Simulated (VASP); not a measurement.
# Cs2Se (P-3m1): band edges, masses and strain, part 5 of 11

The runs below take Cs2Se at its given cell and follow the band edges through several levels. The start is a computed cell from the Materials Project.

VASP 6.6.1, plane waves and PAW; the level of theory is named at each step.

So far, least gap on mesh and path (eV): step 3 (bands on a dense mesh, LDA) 1.07; step 5 (bands with spin-orbit coupling, LDA, spin-orbit coupling) 1.03.

## (7) Dielectric tensor, Born charges and zone-centre modes (continued)

Level of this step: LDA; plane waves and PAW (Cs_sv, Se) (VASP).

OUTCAR, selected parts (step 7):

```text
   k-points           NKPTS =     50   k-points in BZ     NKDIM =     50   number of bands    NBANDS=     18

   NELECT =      24.0000    total number of electrons

  Total       -0.8767875     -0.8767875     -0.3528966      0.0000000      0.0000000     -0.0000000
  in kB       -8.0775562     -8.0775562     -3.2511208      0.0000000      0.0000000     -0.0000000
  external PRESSURE =      -6.4687444 kB  Pullay stress =       0.0000000 kB

 POSITION                                       TOTAL-FORCE (eV/Angst)
 -----------------------------------------------------------------------------------
      2.75250      1.58916      5.20642        -0.000000      0.000000     -0.003138
     -0.00000      3.17832      1.42000         0.000000      0.000000      0.003138
      0.00000      0.00000      0.00000        -0.000000      0.000000      0.000000
 -----------------------------------------------------------------------------------
    total drift:                                0.000000     -0.000000     -0.000000

 MACROSCOPIC STATIC DIELECTRIC TENSOR (including local field effects in DFT)
 ------------------------------------------------------
           3.820075     0.000000     0.000000
           0.000000     3.820075     0.000000
           0.000000     0.000000     3.095119
 ------------------------------------------------------

 PIEZOELECTRIC TENSOR (including local field effects)  for field in x, y, z        (C/m^2)
          XX          YY          ZZ          XY          YZ          ZX
  --------------------------------------------------------------------------------
  x     0.00000     0.00000     0.00000     0.00000     0.00000     0.00000
  y     0.00000     0.00000     0.00000     0.00000     0.00000     0.00000
  z     0.00000     0.00000     0.00000     0.00000     0.00000     0.00000

 BORN EFFECTIVE CHARGES (including local field effects) (in |e|, cummulative output)
 ---------------------------------------------------------------------------------
 ion    1
    1     1.18877     0.00000     0.00000
    2     0.00000     1.18877     0.00000
    3     0.00000     0.00000     0.72097
 ion    2
    1     1.18877     0.00000     0.00000
    2     0.00000     1.18877     0.00000
    3    -0.00000     0.00000     0.72097
 ion    3
    1    -2.37754     0.00000     0.00000
    2     0.00000    -2.37754     0.00000
    3     0.00000     0.00000    -1.44195

 Eigenvectors and eigenvalues of the dynamical matrix
 ----------------------------------------------------

   1 f  =    2.891689 THz    18.169015 2PiTHz   96.456348 cm-1    11.959058 meV
             X         Y         Z           dx          dy          dz
      2.752503  1.589159  5.206419    -0.000000   -0.338678   -0.000000
     -0.000000  3.178317  1.419995    -0.000000   -0.338678   -0.000000
      0.000000  0.000000  0.000000     0.000001    0.877835    0.000000

   2 f  =    2.891689 THz    18.169015 2PiTHz   96.456348 cm-1    11.959058 meV
             X         Y         Z           dx          dy          dz
      2.752503  1.589159  5.206419    -0.338678    0.000000   -0.000000
     -0.000000  3.178317  1.419995    -0.338678    0.000000    0.000000
      0.000000  0.000000  0.000000     0.877835   -0.000001   -0.000000

   3 f  =    2.362069 THz    14.841316 2PiTHz   78.790132 cm-1     9.768727 meV
             X         Y         Z           dx          dy          dz
      2.752503  1.589159  5.206419    -0.000000    0.000000   -0.338353
     -0.000000  3.178317  1.419995    -0.000000    0.000000   -0.338353
      0.000000  0.000000  0.000000     0.000000   -0.000000    0.878086

   4 f  =    1.656728 THz    10.409532 2PiTHz   55.262512 cm-1     6.851675 meV
             X         Y         Z           dx          dy          dz
      2.752503  1.589159  5.206419     0.000000   -0.707107   -0.000000
     -0.000000  3.178317  1.419995    -0.000000    0.707107    0.000000
      0.000000  0.000000  0.000000    -0.000000   -0.000000    0.000000

   5 f  =    1.656728 THz    10.409532 2PiTHz   55.262512 cm-1     6.851675 meV
             X         Y         Z           dx          dy          dz
      2.752503  1.589159  5.206419     0.707107    0.000000   -0.000000
     -0.000000  3.178317  1.419995    -0.707107   -0.000000    0.000000
      0.000000  0.000000  0.000000     0.000000    0.000000    0.000000

   6 f  =    1.532272 THz     9.627547 2PiTHz   51.111085 cm-1     6.336964 meV
             X         Y         Z           dx          dy          dz
      2.752503  1.589159  5.206419     0.000000   -0.000000   -0.707107
     -0.000000  3.178317  1.419995     0.000000   -0.000000    0.707107
      0.000000  0.000000  0.000000    -0.000000   -0.000000    0.000000

   7 f/i=    0.000177 THz     0.001114 2PiTHz    0.005914 cm-1     0.000733 meV
             X         Y         Z           dx          dy          dz
      2.752503  1.589159  5.206419     0.000000    0.000000   -0.620900
     -0.000000  3.178317  1.419995     0.000000    0.000000   -0.620900
      0.000000  0.000000  0.000000     0.000000    0.000000   -0.478504

   8 f/i=    0.001296 THz     0.008143 2PiTHz    0.043228 cm-1     0.005360 meV
             X         Y         Z           dx          dy          dz
      2.752503  1.589159  5.206419    -0.031672   -0.619915   -0.000000
     -0.000000  3.178317  1.419995    -0.031672   -0.619915   -0.000000
      0.000000  0.000000  0.000000    -0.024439   -0.478339   -0.000000

   9 f/i=    0.001296 THz     0.008143 2PiTHz    0.043228 cm-1     0.005360 meV
             X         Y         Z           dx          dy          dz
      2.752503  1.589159  5.206419     0.619915   -0.031672   -0.000000
     -0.000000  3.178317  1.419995     0.619915   -0.031672   -0.000000
      0.000000  0.000000  0.000000     0.478339   -0.024439   -0.000000

 MACROSCOPIC STATIC DIELECTRIC TENSOR IONIC CONTRIBUTION
 ------------------------------------------------------
           2.823265    -0.000000    -0.000000
          -0.000000     2.823265     0.000000
          -0.000000     0.000000     1.556780
 ------------------------------------------------------

 ELASTIC MODULI CONTR FROM IONIC RELAXATION (kBar)
 Direction    XX          YY          ZZ          XY          YZ          ZX
 --------------------------------------------------------------------------------
 XX         -98.1086    -75.8353    -75.7046     -0.0000     24.5044      0.0000
 YY         -75.8353    -98.1086    -75.7046      0.0000    -24.5044     -0.0000
 ZZ         -75.7046    -75.7046    -65.8970     -0.0000     -0.0000      0.0000
 XY          -0.0000      0.0000     -0.0000    -11.1366      0.0000     24.6244
 YZ          24.5044    -24.5044     -0.0000      0.0000    -53.9181     -0.0000
 ZX           0.0000     -0.0000      0.0000     24.6244     -0.0000    -54.4474
 --------------------------------------------------------------------------------

 PIEZOELECTRIC TENSOR IONIC CONTR  for field in x, y, z        (C/m^2)
          XX          YY          ZZ          XY          YZ          ZX
  --------------------------------------------------------------------------------
  x    -0.00000    -0.00000    -0.00000     0.00000    -0.00000    -0.00000
  y    -0.00000    -0.00000    -0.00000     0.00000     0.00000    -0.00000
  z    -0.00000    -0.00000    -0.00000     0.00000    -0.00000    -0.00000

[... 7 parts as in an earlier step ...]

[... 3 further parts left out ...]
```

Energies printed during the response cycles are not total energies of the cell. The dielectric response converges more slowly with the mesh than energies do, so tensor and charges may still move on a finer one.

This step gave:

| Item | Value |
| --- | --- |
| bands | 18 |
| irreducible k-points | 50 |
| pressure of the cell | -0.6469 GPa |
| largest force of the cell | 0.003138 eV/Å |
| Fermi energy | 0.1034 eV |
| least direct gap on the k-mesh | 1.506 eV |

Electronic dielectric tensor with local fields:

```
3.82 0.00 0.00
0.00 3.82 0.00
0.00 0.00 3.10
```

Ionic part of the static dielectric tensor:

```
2.82 0.00 0.00
0.00 2.82 0.00
0.00 0.00 1.56
```

Born effective charge (e), principal values of the symmetric part by kind of site:

| atom | atoms with these values | low | middle | high | mean |
| --- | --- | --- | --- | --- | --- |
| Cs1 | 2 | 0.72 | 1.19 | 1.19 | 1.03 |
| Se3 | 1 | -2.38 | -2.38 | -1.44 | -2.07 |

In full for Se3:

```
-2.38  0.00  0.00
 0.00 -2.38  0.00
 0.00  0.00 -1.44
```

Infrared lines, with heights relative to the strongest:

| position (cm⁻¹) | lines merged | squared mode dipole, relative |
| --- | --- | --- |
| 51 | 1 | 0.0 |
| 55 | 2 | 0.0 |
| 79 | 1 | 18 |
| 96 | 2 | 100 |

Transverse limit, no LO-TO splitting. The modes at Γ (shares of kinetic energy by element, %):

| mode | frequency (cm⁻¹) | symmetry | IR | Cs % | Se % |
| --- | --- | --- | --- | --- | --- |
| 1 | 0.0 | acoustic | 1.7e-8 | 77 | 23 |
| 2 | 0.0 | acoustic | 1.7e-8 | 77 | 23 |
| 3 | 0.0 | acoustic | 2.9e-10 | 77 | 23 |
| 4 | 51.1 | A1g | 0 | 100 | 0 |
| 5 | 55.3 | Eg | 0 | 100 | 0 |
| 6 | 55.3 | Eg | 0 | 100 | 0 |
| 7 | 78.8 | A2u | 0.034 | 23 | 77 |
| 8 | 96.5 | Eu | 0.093 | 23 | 77 |
| 9 | 96.5 | Eu | 0.093 | 23 | 77 |

Displacements in mode 4 (51.1 cm⁻¹), the largest set to 1:
```
Cs1  0.00  0.00 -1.00
Cs2  0.00  0.00  1.00
Se3  0.00  0.00  0.00
```

Displacements in mode 9 (96.5 cm⁻¹), the largest set to 1:
```
Cs1  0.00 -0.30  0.00
Cs2  0.00 -0.30  0.00
Se3  0.00  1.00  0.00
```

## (8) Bands on the mesh of the strain series

The unstrained gap is taken on the mesh of the strained cells, so that mesh errors cancel.

Contents of INCAR:

```
SYSTEM = Cs2Se
PREC = Accurate
ENCUT = 400
EDIFF = 1E-06
NELM = 100
ISMEAR = 0
SIGMA = 0.02
LREAL = .FALSE.
ALGO = Normal
GGA = CA
NBANDS = 25
LORBIT = 11
LWAVE = .FALSE.
LCHARG = .FALSE.
KPAR = 4
ISIF = 2
```

Contents of POSCAR:

```
Cs2Se
1.0
    5.5050069140      0.0000000000      0.0000000000
   -2.7525034570      4.7674758360      0.0000000000
    0.0000000000      0.0000000000      6.6264140000
Cs Se
2 1
Direct
    0.6666666670      0.3333333330      0.7857068537
    0.3333333330      0.6666666670      0.2142931463
    0.0000000000      0.0000000000      0.0000000000
```

Contents of KPOINTS:

```
Automatic mesh
0
Gamma
6 6 4
0 0 0
```

Contents of KPOINTS_OPT:

```
Line mode
16
Line-mode
Reciprocal
  0.00000000   0.00000000   0.00000000 GAMMA
  0.50000000   0.00000000   0.00000000 M

  0.50000000   0.00000000   0.00000000 M
  0.33333333   0.33333333   0.00000000 K

  0.33333333   0.33333333   0.00000000 K
  0.00000000   0.00000000   0.00000000 GAMMA

  0.00000000   0.00000000   0.00000000 GAMMA
  0.00000000   0.00000000   0.50000000 A

  0.00000000   0.00000000   0.50000000 A
  0.50000000   0.00000000   0.50000000 L

  0.50000000   0.00000000   0.50000000 L
  0.33333333   0.33333333   0.50000000 H

  0.33333333   0.33333333   0.50000000 H
  0.00000000   0.00000000   0.50000000 A

  0.50000000   0.00000000   0.50000000 L
  0.50000000   0.00000000   0.00000000 M

  0.33333333   0.33333333   0.00000000 K
  0.33333333   0.33333333   0.50000000 H
```

The projector-augmented-wave data sets are Cs_sv and Se (LDA family, release 64).

Started as:

```sh
> mpirun -np 4 vasp_std
```

The log of the run:

```text
[... set-up lines as in an earlier step ...]
 entering main loop
       N       E                     dE             d eps       ncg     rms          rms(c)
DAV:   1     0.131592193381E+03    0.13159E+03   -0.74936E+03  1200   0.610E+02
DAV:   2     0.207616407304E+01   -0.12952E+03   -0.12394E+03  1602   0.136E+02
DAV:   3    -0.108598482676E+02   -0.12936E+02   -0.12895E+02  1561   0.452E+01
DAV:   4    -0.110255279150E+02   -0.16568E+00   -0.16564E+00  1376   0.604E+00
DAV:   5    -0.110269397687E+02   -0.14119E-02   -0.14118E-02  1636   0.558E-01    0.376E+00
DAV:   6    -0.939098796590E+01    0.16360E+01   -0.25007E+00  1328   0.424E+00    0.189E+00
DAV:   7    -0.912948015688E+01    0.26151E+00   -0.11202E+00  1461   0.275E+00    0.118E+00
DAV:   8    -0.911548130930E+01    0.13999E-01   -0.22682E-01  1452   0.137E+00    0.487E-01
DAV:   9    -0.910630921981E+01    0.91721E-02   -0.27931E-01  1386   0.139E+00    0.496E-01
DAV:  10    -0.909755516744E+01    0.87541E-02   -0.23605E-02  1308   0.490E-01    0.235E-01
DAV:  11    -0.909475198808E+01    0.28032E-02   -0.34368E-02  1403   0.448E-01    0.910E-02
DAV:  12    -0.909419448766E+01    0.55750E-03   -0.51019E-03  1319   0.232E-01    0.416E-02
DAV:  13    -0.909420034614E+01   -0.58585E-05   -0.17396E-04  1433   0.442E-02    0.125E-02
DAV:  14    -0.909419884425E+01    0.15019E-05   -0.70215E-06  1476   0.107E-02    0.545E-03
DAV:  15    -0.909419819814E+01    0.64611E-06   -0.79807E-06  1476   0.717E-03
   1 F= -.90941982E+01 E0= -.90941982E+01  d E =-.411329E-26
 Start KPOINTS_OPT (optional k-point list driver)
k-point batch [1-24\144]
       N       E                     dE             ncg
DAV:   1    -0.180104390122E+04   -0.93658E+04     1200
DAV:   2    -0.470581790676E+04   -0.29048E+04     1527
DAV:   3    -0.499983773021E+04   -0.29402E+03     1567
DAV:   4    -0.500367725207E+04   -0.38395E+01     1472
DAV:   5    -0.500371117753E+04   -0.33925E-01     1558
DAV:   6    -0.500371159466E+04   -0.41713E-03     1464
DAV:   7    -0.500371160070E+04   -0.60374E-05     1564
DAV:   8    -0.500371160079E+04   -0.91917E-07     1144
[...]
k-point batch [121-144\144]
       N       E                     dE             ncg
DAV:   1    -0.186645045978E+04   -0.13930E+05     1200
DAV:   2    -0.470329812483E+04   -0.28368E+04     1494
DAV:   3    -0.498991401709E+04   -0.28662E+03     1579
DAV:   4    -0.499352778487E+04   -0.36138E+01     1399
DAV:   5    -0.499355978303E+04   -0.31998E-01     1611
DAV:   6    -0.499356017633E+04   -0.39330E-03     1486
DAV:   7    -0.499356018275E+04   -0.64204E-05     1557
DAV:   8    -0.499356018285E+04   -0.96470E-07     1173
```

Wall time 46 s (4 MPI ranks of Intel Xeon Platinum 8488C (Sapphire Rapids), shared host); peak memory 1 GiB.

From OUTCAR (step 8):

```text
   k-points           NKPTS =     24   k-points in BZ     NKDIM =     24   number of bands    NBANDS=     25

   NELECT =      24.0000    total number of electrons

 E-fermi :   0.1299

 k-point     1 :       0.0000    0.0000    0.0000
  band No.  band energies     occupation
    ...
      8      -8.1675      2.00000
      9      -8.1675      2.00000
     10      -0.5942      2.00000
     11      -0.4533      2.00000
     12      -0.4533      2.00000
     13       1.0526      0.00000
     14       3.7208      0.00000
     15       4.2145      0.00000
     16       4.2145      0.00000
     17       4.8737      0.00000
    ...

  Total       -0.8801276     -0.8801276     -0.3578228      0.0000000      0.0000000     -0.0000000
  in kB       -8.1083279     -8.1083279     -3.2965046      0.0000000      0.0000000     -0.0000000
  external PRESSURE =      -6.5043868 kB  Pullay stress =       0.0000000 kB

 POSITION                                       TOTAL-FORCE (eV/Angst)
 -----------------------------------------------------------------------------------
      2.75250      1.58916      5.20642        -0.000000      0.000000     -0.002980
     -0.00000      3.17832      1.42000         0.000000      0.000000      0.002980
      0.00000      0.00000      0.00000        -0.000000      0.000000     -0.000000
 -----------------------------------------------------------------------------------
    total drift:                                0.000000     -0.000000     -0.000000

  FREE ENERGIE OF THE ION-ELECTRON SYSTEM (eV)
  ---------------------------------------------------
  free  energy   TOTEN  =        -9.0941981981 eV

  energy  without entropy=       -9.0941981981  energy(sigma->0) =       -9.09419820

[... 8 parts as in an earlier step ...]

[... 8 further parts left out ...]
```

Numbers from this step:

| Item | Value |
| --- | --- |
| SCF cycles | 15 |
| bands | 25 |
| irreducible k-points | 24 |
| free energy (TOTEN) | -9.094 eV |
| Fermi energy | 0.1299 eV |
| pressure | -0.6504 GPa |
| least gap on mesh and path | 1.067 eV |
| least direct gap on mesh and path | 1.506 eV |

The electronic bands at the labelled points (eV, zero at the valence-band top; v1 is the highest filled band, c1 the lowest empty one):

| point | v4 | v3 | v2 | v1 | c1 | c2 | c3 | c4 |
| --- | --- | --- | --- | --- | --- | --- | --- | --- |
| Γ | -8.15 | -0.58 | -0.44 | -0.44 | 1.07 | 3.74 | 4.23 | 4.23 |
| 0.53 of the way | -8.02 | -0.64 | -0.29 | -0.27 | 1.98 | 2.91 | 3.56 | 4.20 |
| M | -8.01 | -0.61 | -0.16 | 0.00 | 2.58 | 2.79 | 2.87 | 4.36 |
| 0.53 of the way | -8.02 | -0.47 | -0.19 | -0.03 | 2.58 | 2.67 | 2.81 | 4.49 |
| K | -8.03 | -0.27 | -0.27 | -0.06 | 2.60 | 2.60 | 2.72 | 4.91 |
| 0.47 of the way | -8.01 | -0.57 | -0.37 | -0.15 | 2.15 | 2.84 | 3.33 | 4.36 |
| Γ | -8.15 | -0.58 | -0.44 | -0.44 | 1.07 | 3.74 | 4.23 | 4.23 |
| 0.47 of the way | -8.17 | -0.68 | -0.46 | -0.46 | 1.52 | 3.85 | 3.95 | 3.95 |
| A | -8.19 | -0.77 | -0.47 | -0.47 | 2.64 | 3.08 | 3.70 | 3.70 |
| 0.53 of the way | -8.04 | -0.63 | -0.32 | -0.29 | 2.60 | 3.31 | 4.04 | 4.09 |
| L | -7.93 | -0.63 | -0.14 | -0.06 | 2.75 | 3.21 | 3.73 | 4.48 |
| 0.53 of the way | -7.95 | -0.50 | -0.22 | -0.11 | 2.97 | 3.28 | 3.85 | 3.90 |
| H | -7.97 | -0.31 | -0.31 | -0.19 | 3.24 | 3.24 | 3.70 | 4.26 |
| 0.47 of the way | -8.02 | -0.53 | -0.42 | -0.19 | 2.67 | 3.39 | 3.72 | 4.20 |
| A | -8.19 | -0.77 | -0.47 | -0.47 | 2.64 | 3.08 | 3.70 | 3.70 |
| jump to L | -7.93 | -0.63 | -0.14 | -0.06 | 2.75 | 3.21 | 3.73 | 4.48 |
| 0.53 of the way | -7.98 | -0.62 | -0.16 | -0.03 | 2.71 | 2.88 | 3.18 | 4.42 |
| M | -8.01 | -0.61 | -0.16 | 0.00 | 2.58 | 2.79 | 2.87 | 4.36 |
| jump to K | -8.03 | -0.27 | -0.27 | -0.06 | 2.60 | 2.60 | 2.72 | 4.91 |
| 0.53 of the way | -7.99 | -0.29 | -0.29 | -0.14 | 2.88 | 2.88 | 3.15 | 4.62 |
| H | -7.97 | -0.31 | -0.31 | -0.19 | 3.24 | 3.24 | 3.70 | 4.26 |

Of the projections kept (Cs, Se), the largest for each band there; the rest of the weight can lie on other orbitals:

| point | v4 | v3 | v2 | v1 | c1 | c2 | c3 | c4 |
| --- | --- | --- | --- | --- | --- | --- | --- | --- |
| Γ | Cs 1.00 | Se 0.93 | Se 0.88 | Se 0.88 | Cs 0.69 | Se 0.53 | Cs 0.94 | Cs 0.94 |
| M | Cs 0.87 | Se 0.88 | Se 0.86 | Se 0.89 | Cs 0.97 | Cs 0.60 | Cs 0.91 | Cs 0.92 |
| K | Cs 0.85 | Se 0.85 | Se 0.85 | Se 0.92 | Cs 0.87 | Cs 0.87 | Cs 0.95 | Cs 0.97 |
| Γ | Cs 1.00 | Se 0.93 | Se 0.88 | Se 0.88 | Cs 0.69 | Se 0.53 | Cs 0.94 | Cs 0.94 |
| A | Cs 1.00 | Se 0.91 | Se 0.89 | Se 0.89 | Se 0.54 | Cs 0.63 | Cs 0.94 | Cs 0.94 |
| L | Cs 0.90 | Se 0.89 | Se 0.86 | Se 0.87 | Cs 0.93 | Cs 0.74 | Cs 0.95 | Cs 0.51 |

The value for the least gap on mesh and path stays at 1.07 eV, as in step 3 (changed since: k-mesh 6×6×4 and points per path segment 16).

[end of part 5 of 11]

[Lines on the potential files, build, host, timing and source positions are cut from VASP's logs without a mark.]

[Logs are printed without paths, hosts, clocks, repeated set-up lines and the standing remarks that a program may print on its own settings, such as how far it seeks lower states.]

[Hosts, paths, dates, database ids (printed as entryN), source tags and the programs' standing remarks are cut or masked in the printed files.]

[In band tables of VASP the shares of atoms and orbitals are scaled to a sum of 1 inside the atoms' spheres.]

[Gaps and slopes under strain along one axis are those of the sampled path and mesh points; where strain splits equal valleys, another of them can be the edge.]
